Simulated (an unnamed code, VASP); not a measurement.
# Cross-check of BaZrO3 between VASP and the unnamed code, part 2 of 2

One calculation is typed for both programs; each brings its own data sets and cutoff. How far apart do they land? The cell is taken from a series of VASP runs on this material, whose earlier steps may have relaxed, scaled or displaced it; both programs get it as it stands.

VASP 6.6.1 and the unnamed code.

So far: The structure; VASP: relaxation of cell and atoms, PBEsol with D3(BJ).

## (3) the unnamed code: relaxation of cell and atoms, PBEsol with D3(BJ)

Level of this step: the unnamed code beside VASP: Kohn-Sham DFT, plane waves, PBEsol with D3(BJ) (unnamed code).

The unnamed code runs on its default PAW (the set named soft_2) files.

The same cell, functional, mesh and smearing now go to the unnamed code, which takes its cutoff from its data sets.

Contents of input.yaml:

```yaml
crystal:
  lattice:
    - [4.19134, 0.0, 0.0]
    - [0.0, 4.19134, 0.0]
    - [0.0, 0.0, 4.19134]
  atoms:
    - { symbol: Ba, position: [0.0, 0.0, 0.0] }
    - { symbol: Zr, position: [0.5, 0.5, 0.5] }
    - { symbol: O, position: [0.5, 0.5, 0.0] }
    - { symbol: O, position: [0.5, 0.0, 0.5] }
    - { symbol: O, position: [0.0, 0.5, 0.5] }
hamiltonian:
  xc: pbesol
  pseudopotentials: { kind: paw }
  dispersion: d3bj
kpoints:
  mp_grid: { grid: [6, 6, 6] }
scf:
  occupations: { method: gaussian, width: 0.03 }
relax:
  f_tol: 0.01
  max_steps: 60
  cell: { stress_tol: 0.05 }
output:
  forces: true
  stress: true
```

The run is started by

```sh
> dft run input.yaml --threads 4 --pin off --max-ram 9216MiB --backend cpu --events-out ev --progress --plain --runs-dir out
```

Numbers of over 12 decimals in the logs are rounded to 6 here.

The log of the run:

```text
Engine: dft, aarch64-unknown-linux-gnu
Pseudopotentials: kind: paw
Pseudopotential: Ba, paw, valence charge 10, recommended cutoff 420 eV (normal), Ba.paw
Pseudopotential: Zr, paw, valence charge 12, recommended cutoff 420 eV (normal), Zr.paw
Pseudopotential: O, paw, valence charge 6, recommended cutoff 420 eV (normal), O.paw
Functional definition: PBEsol
  exchange = pbesol_x
  correlation = pbesol_c
Crystal: 5 atoms, lattice volume = 73.631 Å³
Basis set: ecut = 420 eV, 1419 PW (Γ), exchange–correlation on 60×60×60 points (8 copies of the dense FFT grid, shifted against one another)
Bands: 25, of which v1, the nominal top of the filled ones, is band 20 counted from 1 (19 counted from 0)
Symmetry: 48 space group operations
Space group: Pm-3m (ITA 221), of the structure as read, at distance tolerance 4.2e-5 Å
k-points: 20 of 216
Non-local potential: Ba, projectors of the file, l = 0: 3, l = 1: 2, l = 2: 2, l = 3: 2
Non-local potential: Zr, projectors of the file, l = 0: 3, l = 1: 2, l = 2: 2, l = 3: 2
Non-local potential: O, projectors of the file, l = 0: 2, l = 1: 2, l = 2: 1
PAW form: soft (Blöchl's): semilocal exchange-correlation on the pseudo side does not see the compensation charge
PAW frozen core: Ba, regenerated for the run's functional, and the local potential with it (the file was generated under x = pbe(κ = 0.804, μ = 0.219515), c = pbe(β = 0.066725))
PAW frozen core: Zr, regenerated for the run's functional, and the local potential with it (the file was generated under x = pbe(κ = 0.804, μ = 0.219515), c = pbe(β = 0.066725))
PAW frozen core: O, regenerated for the run's functional, and the local potential with it (the file was generated under x = pbe(κ = 0.804, μ = 0.219515), c = pbe(β = 0.066725))
PAW one-centre angular grid: Ba, 194 points (default); XC on 64 Gauss nodes
PAW one-centre angular grid: Zr, 590 points (default); XC on 64 Gauss nodes
PAW one-centre angular grid: O, 110 points (default); XC on 64 Gauss nodes
Initial density: superposition of atomic densities (neutral atoms: chi_scale 0, normalization atom), corrected by the library's trained network
Initial wavefunctions: pseudopotential atomic-orbital guess
Functional: x = pbesol(κ = 0.804, μ = 0.123457), c = pbesol(β = 0.046)
SCF iter   1: F=—  HF=-11684.293155 eV  |F-HF|=—  |Δ(HF+E_count)|=         —  Δρ=1.59e-2  dr2=1.61e-1  ethr=1.77e-3  ⟨swp⟩=7.5  Hψ=2688  notcnv=0
preconditioner: auto → Resta (q_TF=auto, 2.464 Å⁻¹)  ε∞=3.8  [insulator: Δε(μ)=2.919 eV  Ē_g=15.977 eV  σ=0.030 eV  W_gap=1.00  n_scr=18 (ndim 8)  ℏωp=26.7 eV  f_vac=0.000  D(μ)=0.00/eV (n_scr^D=0)  ε∞_Penn≈3.8]
SCF iter   2: F=—  HF=-11684.256470 eV  |F-HF|=—  |Δ(HF+E_count)|=   3.67e-2  Δρ=4.89e-3  dr2=1.18e-2  ethr=4.03e-4  ⟨swp⟩=2.2  Hψ=1016  notcnv=0  defer=19
SCF iter   3: F=—  HF=-11684.253751 eV  |F-HF|=—  |Δ(HF+E_count)|=   2.72e-3  Δρ=1.16e-3  dr2=7.65e-4  ethr=2.96e-5  ⟨swp⟩=2.1  Hψ=843  notcnv=0  defer=20
SCF iter   4: F=—  HF=-11684.253740 eV  |F-HF|=—  |Δ(HF+E_count)|=   1.16e-5  Δρ=1.57e-4  dr2=9.98e-6  ethr=1.91e-6  ⟨swp⟩=2.1  Hψ=830  notcnv=0  defer=20
SCF iter   5: F=—  HF=-11684.253755 eV  |F-HF|=—  |Δ(HF+E_count)|=   1.49e-5  Δρ=4.04e-5  dr2=1.20e-6  ethr=2.49e-8  ⟨swp⟩=2.0  Hψ=878  notcnv=0  defer=20
SCF iter   6: F=-11684.253755 eV  HF=-11684.253755 eV  |F-HF|=7.08e-8  |Δ(HF+E_count)|=   6.93e-8  Δρ=1.01e-5  dr2=6.84e-8  ethr=2.50e-10  ⟨swp⟩=3.9  Hψ=2230  notcnv=0
SCF 1 converged in 6 iterations: F = -11684.253755 eV  dr2 = 6.84e-8
  greatest PAW one-centre occupation: 0.996 electrons in one spin orbital (limit 2), on the Zr atom at site 1 (counted from 0), in its partial waves of l = 0
relax step   1: F+E_penalty+E_count = -11684.25375465 eV  Δ(F+E_penalty+E_count) = +0.000e0 eV  max|allowed force component| = 1.546e-29 eV/Å  Δτ_max = 0.0000 Å  P = -4.104 GPa  Ω = 73.631 Å³  (6 SCF iters, dr2 threshold 1.00e-7 eV, accepted)
[...]
relax step   2: F+E_penalty+E_count = -11684.27950581 eV  Δ(F+E_penalty+E_count) = -2.575e-2 eV  max|allowed force component| = 4.397e-29 eV/Å  Δτ_max = 0.0000 Å  P = +2.438 GPa  Ω = 70.865 Å³  energy of the carried Pulay correction = +9.527e-3 eV  (5 SCF iters, dr2 threshold 5.00e-7 eV, accepted)
[...]
relax step   3: F+E_penalty+E_count = -11684.28326769 eV  Δ(F+E_penalty+E_count) = -3.762e-3 eV  max|allowed force component| = 4.365e-29 eV/Å  Δτ_max = 0.0000 Å  P = -0.092 GPa  Ω = 71.871 Å³  energy of the carried Pulay correction = +6.020e-3 eV  (5 SCF iters, dr2 threshold 5.00e-7 eV, accepted)
[...]
relax step   4: F+E_penalty+E_count = -11684.28340669 eV  Δ(F+E_penalty+E_count) = -1.390e-4 eV  max|allowed force component| = 2.388e-29 eV/Å  Δτ_max = 0.0000 Å  P = -0.002 GPa  Ω = 71.834 Å³  energy of the carried Pulay correction = +6.148e-3 eV  (4 SCF iters, dr2 threshold 2.11e-8 eV, accepted)
[...]
relax step   5: F+E_penalty+E_count = -11684.27816365 eV  Δ(F+E_penalty+E_count) = +5.243e-3 eV  max|allowed force component| = 3.850e-29 eV/Å  Δτ_max = 0.0000 Å  P = -0.136 GPa  Ω = 71.834 Å³  stress off target by 1.36e-1 GPa  SCF on the basis re-selected at this cell (its energy is not comparable with the rows above)  (5 SCF iters)
[...]
relax step   6: F+E_penalty+E_count = -11684.27837965 eV  Δ(F+E_penalty+E_count) = -2.160e-4 eV  max|allowed force component| = 3.166e-29 eV/Å  Δτ_max = 0.0000 Å  P = -0.001 GPa  Ω = 71.778 Å³  energy of the carried Pulay correction = +1.919e-4 eV  (4 SCF iters, dr2 threshold 4.65e-8 eV, accepted)
[...]
relax step   7: F+E_penalty+E_count = -11684.27818113 eV  Δ(F+E_penalty+E_count) = +1.985e-4 eV  max|allowed force component| = 5.564e-29 eV/Å  Δτ_max = 0.0000 Å  P = -0.004 GPa  Ω = 71.778 Å³  stress off target by 3.79e-3 GPa  SCF on the basis re-selected at this cell (its energy is not comparable with the rows above)  (5 SCF iters)
basis re-selected at this cell: Δ(F+E_penalty+E_count) = +1.985e-4 eV, ΔP = -0.003 GPa vs the last step (what re-selecting the basis moved, of the pressure what is left beyond the Pulay correction that the steps carried, after the strain that the cell walked since its last selection, with what the two solves' SCF thresholds leave and, on support functions, any second-order correction that the steps lacked; it is no m [...]
SCF converged after 5 iterations
Free energy (F): -11684.278181 eV
Harris-Foulkes:  -11684.278181 eV  (|F-HF|=0.00e0)
Internal energy: -11684.278181 eV  (E = F + TS)
E sigma→0 (E₀):  -11684.278181 eV
Fermi energy:    11.618080 eV
--- Per-component energies (eV) ---
  E_band       = -81.012965
  E_kinetic    = 1033.874728
  E_local      = -1908.688431  (includes V_loc(G=0)·N_el)
  E_nonlocal   = 279.989668
  E_hartree    = 675.236819
  E_xc         = -550.986431
  E_vxc        = -613.111460  (∫ρ·V_xc dr)
  E_paw        = -8496.084144  (= ΣΔE_a)
  E_vpaw       = -223.558614  (= ΣTr[D̂ρ^β])
  E_aug_tail   = 0.007485  (compensation charges beyond the density's cutoff)
  E_ewald      = -2716.753810
  E_disp       = -1.297083  (pairwise vdW)
  E_core_change = 0.423017  (= ΣΔE_core)
  E_smearing   = -0.000000  (= −TS)
  E_closure    = -0.000000  (closes the sum)
  Σ components = -11684.278181   (vs F -11684.278181, Δ=0.00e0)
--- Forces (eV/Å), atoms counted from 1 ---
  atom   1  Ba    -0.00000000     0.00000000     0.00000000
  atom   2  Zr     0.00000000    -0.00000000     0.00000000
  atom   3  O     -0.00000000    -0.00000000     0.00000000
  atom   4  O      0.00000000     0.00000000     0.00000000
  atom   5  O      0.00000000     0.00000000     0.00000000
  max |Σ_I F_I| component: 6.89e-29 eV/Å
--- Stress (GPa, compression-positive) ---
       -0.003787       0.000000       0.000000
        0.000000      -0.003787       0.000000
        0.000000       0.000000      -0.003787
  P = ⅓ Tr σ = -0.0038 GPa (-0.038 kbar)
--- Relaxed structure (5 steps of the walk, 5 accepted, 2 SCFs on fresh bases) ---
  F+E_penalty+E_count = -11684.27818113 eV   max|allowed force component| = 5.564e-29 eV/Å   (the final SCF, on the basis selected at the relaxed cell)
  cell:  # Å, volume = 71.7782 Å³
    - [4.155892, 0, 0]
    - [0, 4.155892, 0]
    - [0, 0, 4.155892]
  atoms:
    - { symbol: Ba, position: [0, 0, 0] }
    - { symbol: Zr, position: [0.500000, 0.500000, 0.500000] }
    - { symbol: O, position: [0.500000, 0.500000, 0] }
    - { symbol: O, position: [0.500000, 0, 0.500000] }
    - { symbol: O, position: [0, 0.500000, 0.500000] }
```

It took 4.8 s on 4 threads of Arm Neoverse V1, shared host; peak memory 0.4 GiB; 16 s of CPU time.

## (4) Side by side

Known differences besides the potentials themselves: both relaxations stop at a tolerance, which leaves soft axes loose, and VASP keeps its plane-wave basis; the cutoff is 420 eV in the unnamed code and 520 eV in VASP; the unnamed code makes its cores anew for this functional, VASP keeps those of its PBE data sets; VASP leaves aspherical gradient terms in its spheres out (LASPH is not set), the unnamed code keeps them; the unnamed code adds a Pulay correction to the stress that steers its cell, VASP none. Total energies have different zeros and are not compared.

Compared:

```csv
quantity,unnamed code,VASP,difference
volume (Å³),71.78,72.32,-0.74 %
"edge a after relaxation, in the typed setting (Å)",4.156,4.166,-0.25 %
```

The walks stopped with 0.00 GPa left in the unnamed code and -0.01 GPa in VASP; each walk ends within a tolerance, so the volume difference is uncertain by about these residues over the bulk modulus, most in soft cells.

## (5) VASP: relaxation of cell and atoms, r2SCAN

The relaxed volume is the usual yardstick between codes: its relative difference is about their pressure difference at one cell divided by the bulk modulus.

Contents of INCAR:

```
SYSTEM = BaZrO3
PREC = Accurate
ENCUT = 520
EDIFF = 1E-07
NELM = 100
ISMEAR = 0
SIGMA = 0.03
LREAL = .FALSE.
ALGO = Normal
METAGGA = R2SCAN
LASPH = .TRUE.
NBANDS = 26
LORBIT = 11
LWAVE = .FALSE.
LCHARG = .FALSE.
KPAR = 4
IBRION = 2
NSW = 50
ISIF = 3
EDIFFG = -0.002
```

Contents of POSCAR:

```
BaZrO3
1.0
    4.1913400000      0.0000000000      0.0000000000
    0.0000000000      4.1913400000      0.0000000000
    0.0000000000      0.0000000000      4.1913400000
Ba Zr O
1 1 3
Direct
    0.0000000000      0.0000000000      0.0000000000
    0.5000000000      0.5000000000      0.5000000000
    0.5000000000      0.5000000000      0.0000000000
    0.5000000000      0.0000000000      0.5000000000
    0.0000000000      0.5000000000      0.5000000000
```

Contents of KPOINTS:

```
Automatic mesh
0
Gamma
6 6 6
0 0 0
```

PAW data sets: Ba_sv, Zr_sv and O (PBE family, release 64).

The run is started by

```sh
> mpirun -np 4 vasp_std
```

The log of the run:

```text
[banner, memory and clock lines left out]
running    4 mpi-ranks, on    1 nodes
[...]
[... a notice as in an earlier step ...]

 LDA part: xc-table for (None), standard interpolation
 POSCAR, INCAR and KPOINTS ok, starting setup
[...]
entering main loop
       N       E                     dE             d eps       ncg     rms          rms(c)
DAV:   1     0.277313571395E+03    0.27731E+03   -0.22788E+04  1040   0.156E+03
DAV:   2    -0.842788426389E+02   -0.36159E+03   -0.35330E+03  1292   0.382E+02
DAV:   3    -0.106544354507E+03   -0.22266E+02   -0.22206E+02  1730   0.894E+01
DAV:   4    -0.107187152782E+03   -0.64280E+00   -0.64142E+00  1446   0.119E+01
[...]
DAV:  16    -0.850963712812E+02    0.69323E-06   -0.62034E-07  1036   0.456E-03    0.340E-04
DAV:  17    -0.850963713937E+02   -0.11256E-06   -0.27583E-08   614   0.119E-03    0.209E-04
DAV:  18    -0.850963714209E+02   -0.27189E-07   -0.44024E-09   606   0.410E-04
   1 F= -.85096371E+02 E0= -.85096371E+02  d E =-.850964E+02
[...]
2 F= -.85091444E+02 E0= -.85091444E+02  d E =0.492748E-02
 trial-energy change:    0.004927  1 .order    0.004254   -0.045053    0.053561
 step:   0.4467(harm=  0.4569)  dis= 0.00000  next Energy=   -85.106375 (dE=-0.100E-01)
[...]
N       E                     dE             d eps       ncg     rms          rms(c)
DAV:   1    -0.851890095428E+02   -0.97566E-01   -0.28500E+00  1092   0.138E+01    0.298E+00
DAV:   2    -0.851208211469E+02    0.68188E-01   -0.30620E-01  1164   0.355E+00    0.112E+00
DAV:   3    -0.851066930690E+02    0.14128E-01   -0.30265E-02  1410   0.137E+00    0.258E-01
DAV:   4    -0.851057051636E+02    0.98791E-03   -0.10148E-02  1718   0.554E-01    0.224E-01
DAV:   5    -0.851060721202E+02   -0.36696E-03   -0.43272E-04  1454   0.144E-01    0.821E-02
DAV:   6    -0.851062787189E+02   -0.20660E-03   -0.57785E-04  1490   0.115E-01    0.212E-02
DAV:   7    -0.851062903623E+02   -0.11643E-04   -0.14736E-05  1240   0.270E-02    0.105E-02
DAV:   8    -0.851062971464E+02   -0.67842E-05   -0.34490E-06  1392   0.117E-02    0.153E-03
DAV:   9    -0.851062970468E+02    0.99605E-07   -0.19498E-07   912   0.289E-03
   3 F= -.85106297E+02 E0= -.85106297E+02  d E =-.992563E-02
[...]
reached required accuracy - stopping structural energy minimisation
```

From OUTCAR (step 5):

```text
  Total       -0.0038380     -0.0038380     -0.0038380     -0.0000000      0.0000000     -0.0000000
  in kB       -0.0821798     -0.0821798     -0.0821798     -0.0000000      0.0000000     -0.0000000
  external PRESSURE =      -0.0821798 kB  Pullay stress =       0.0000000 kB

 POSITION                                       TOTAL-FORCE (eV/Angst)
 -----------------------------------------------------------------------------------
      0.00000      0.00000      0.00000         0.000000      0.000000      0.000000
      2.10694      2.10694      2.10694        -0.000000     -0.000000      0.000000
      2.10694      2.10694      0.00000         0.000000      0.000000      0.000000
      2.10694     -0.00000      2.10694        -0.000000     -0.000000      0.000000
     -0.00000      2.10694      2.10694        -0.000000     -0.000000      0.000000
 -----------------------------------------------------------------------------------
    total drift:                                0.000000     -0.000000     -0.000000

  FREE ENERGIE OF THE ION-ELECTRON SYSTEM (eV)
  ---------------------------------------------------
  free  energy   TOTEN  =       -85.1062970468 eV

  energy  without entropy=      -85.1062970468  energy(sigma->0) =      -85.10629705

[... 2 parts as in an earlier step ...]

[... 2 further parts left out ...]
[key lines of the parts left out:]
E-fermi :   3.6379
```

## (6) the unnamed code: relaxation of cell and atoms, r2SCAN

The same cell, functional, mesh and smearing now go to the unnamed code, which takes its cutoff from its data sets.

The cell is taken from a series of VASP runs on this material, whose earlier steps may have relaxed, scaled or displaced it; both programs get it as it stands.

Changes to input.yaml since step 3:

```diff
@@ -12,5 +12,4 @@
 hamiltonian:
-  xc: pbesol
+  xc: r2scan
   pseudopotentials: { kind: paw }
-  dispersion: d3bj
 kpoints:
@@ -26 +25,5 @@
   stress: true
+  write_density: true
+  write_potential: true
+  elf: true
+  volumetric_format: npy
```

The run is started by

```sh
> dft run input.yaml --threads 4 --pin off --max-ram 9216MiB --backend cpu --events-out ev --progress --plain --runs-dir out
```

The log of the run:

```text
[...]
Crystal: 5 atoms, lattice volume = 73.631 Å³
Basis set: ecut = 500 eV, 1863 PW (Γ), exchange–correlation on 128×128×128 points (64 copies of the dense FFT grid, shifted against one another)
Bands: 25, of which v1, the nominal top of the filled ones, is band 20 counted from 1 (19 counted from 0)
Symmetry: 48 space group operations
[...]
k-points: 20 of 216
[...]
--- Relaxed structure (3 steps of the walk, 3 accepted, 1 SCFs on fresh bases) ---
[...]
cell:  # Å, volume = 74.3622 Å³
    - [4.205176, 0, 0]
    - [0, 4.205176, 0.0]
    - [0, 0.0, 4.205176]
  atoms:
    - { symbol: Ba, position: [0, 0, 0] }
    - { symbol: Zr, position: [0.5, 0.5, 0.5] }
    - { symbol: O, position: [0.5, 0.5, 0] }
    - { symbol: O, position: [0.5, 0, 0.5] }
    - { symbol: O, position: [0, 0.5, 0.5] }
[key lines of the parts left out:]
SCF converged after 6 iterations
Free energy (F): -11875.423710 eV
Fermi energy:    11.259277 eV
P = ⅓ Tr σ = -0.0150 GPa (-0.150 kbar)
```

Run time: 7 s. Hardware: 4 threads; peak memory 0.57 GiB.

## (7) Differences

What differs besides the data sets and the points named for the pairs above, as far as they apply: VASP keeps PBE cores, the unnamed code makes them for the functional; the cutoff is 500 eV in the unnamed code and 520 eV in VASP. Total energies have different zeros and are not compared.

Compared:

```csv
quantity,unnamed code,VASP,difference
volume (Å³),74.36,74.82,-0.62 %
"edge a after relaxation, in the typed setting (Å)",4.205,4.214,-0.21 %
```

The walks stopped with -0.02 GPa left in the unnamed code and -0.01 GPa in VASP; each walk ends within a tolerance, so the volume difference is uncertain by about these residues over the bulk modulus, most in soft cells.

## (8) What came out

| Item | Value |
| --- | --- |
| difference in volume (relaxation of cell and atoms, PBEsol with D3(BJ)) | -0.74 % |
| difference in volume (relaxation of cell and atoms, r2SCAN) | -0.62 % |

**Reading.** The difference in volume is -0.74 % (relaxation of cell and atoms, PBEsol with D3(BJ)), within the 1.2 % picked in this series as the mark of a large difference, as far as the stopping tolerances let one tell. Such differences can come from data sets, numerical settings and the points named under the comparisons, not from the functional's error against experiment.

[Lines on the potential files, build, host, timing and source positions are cut from VASP's logs without a mark.]

[Logs are printed without paths, hosts, clocks, repeated set-up lines and the standing remarks that a program may print on its own settings, such as how far it seeks lower states.]

[Hosts, paths, dates, database ids (printed as entryN), source tags and the programs' standing remarks are cut or masked in the printed files.]
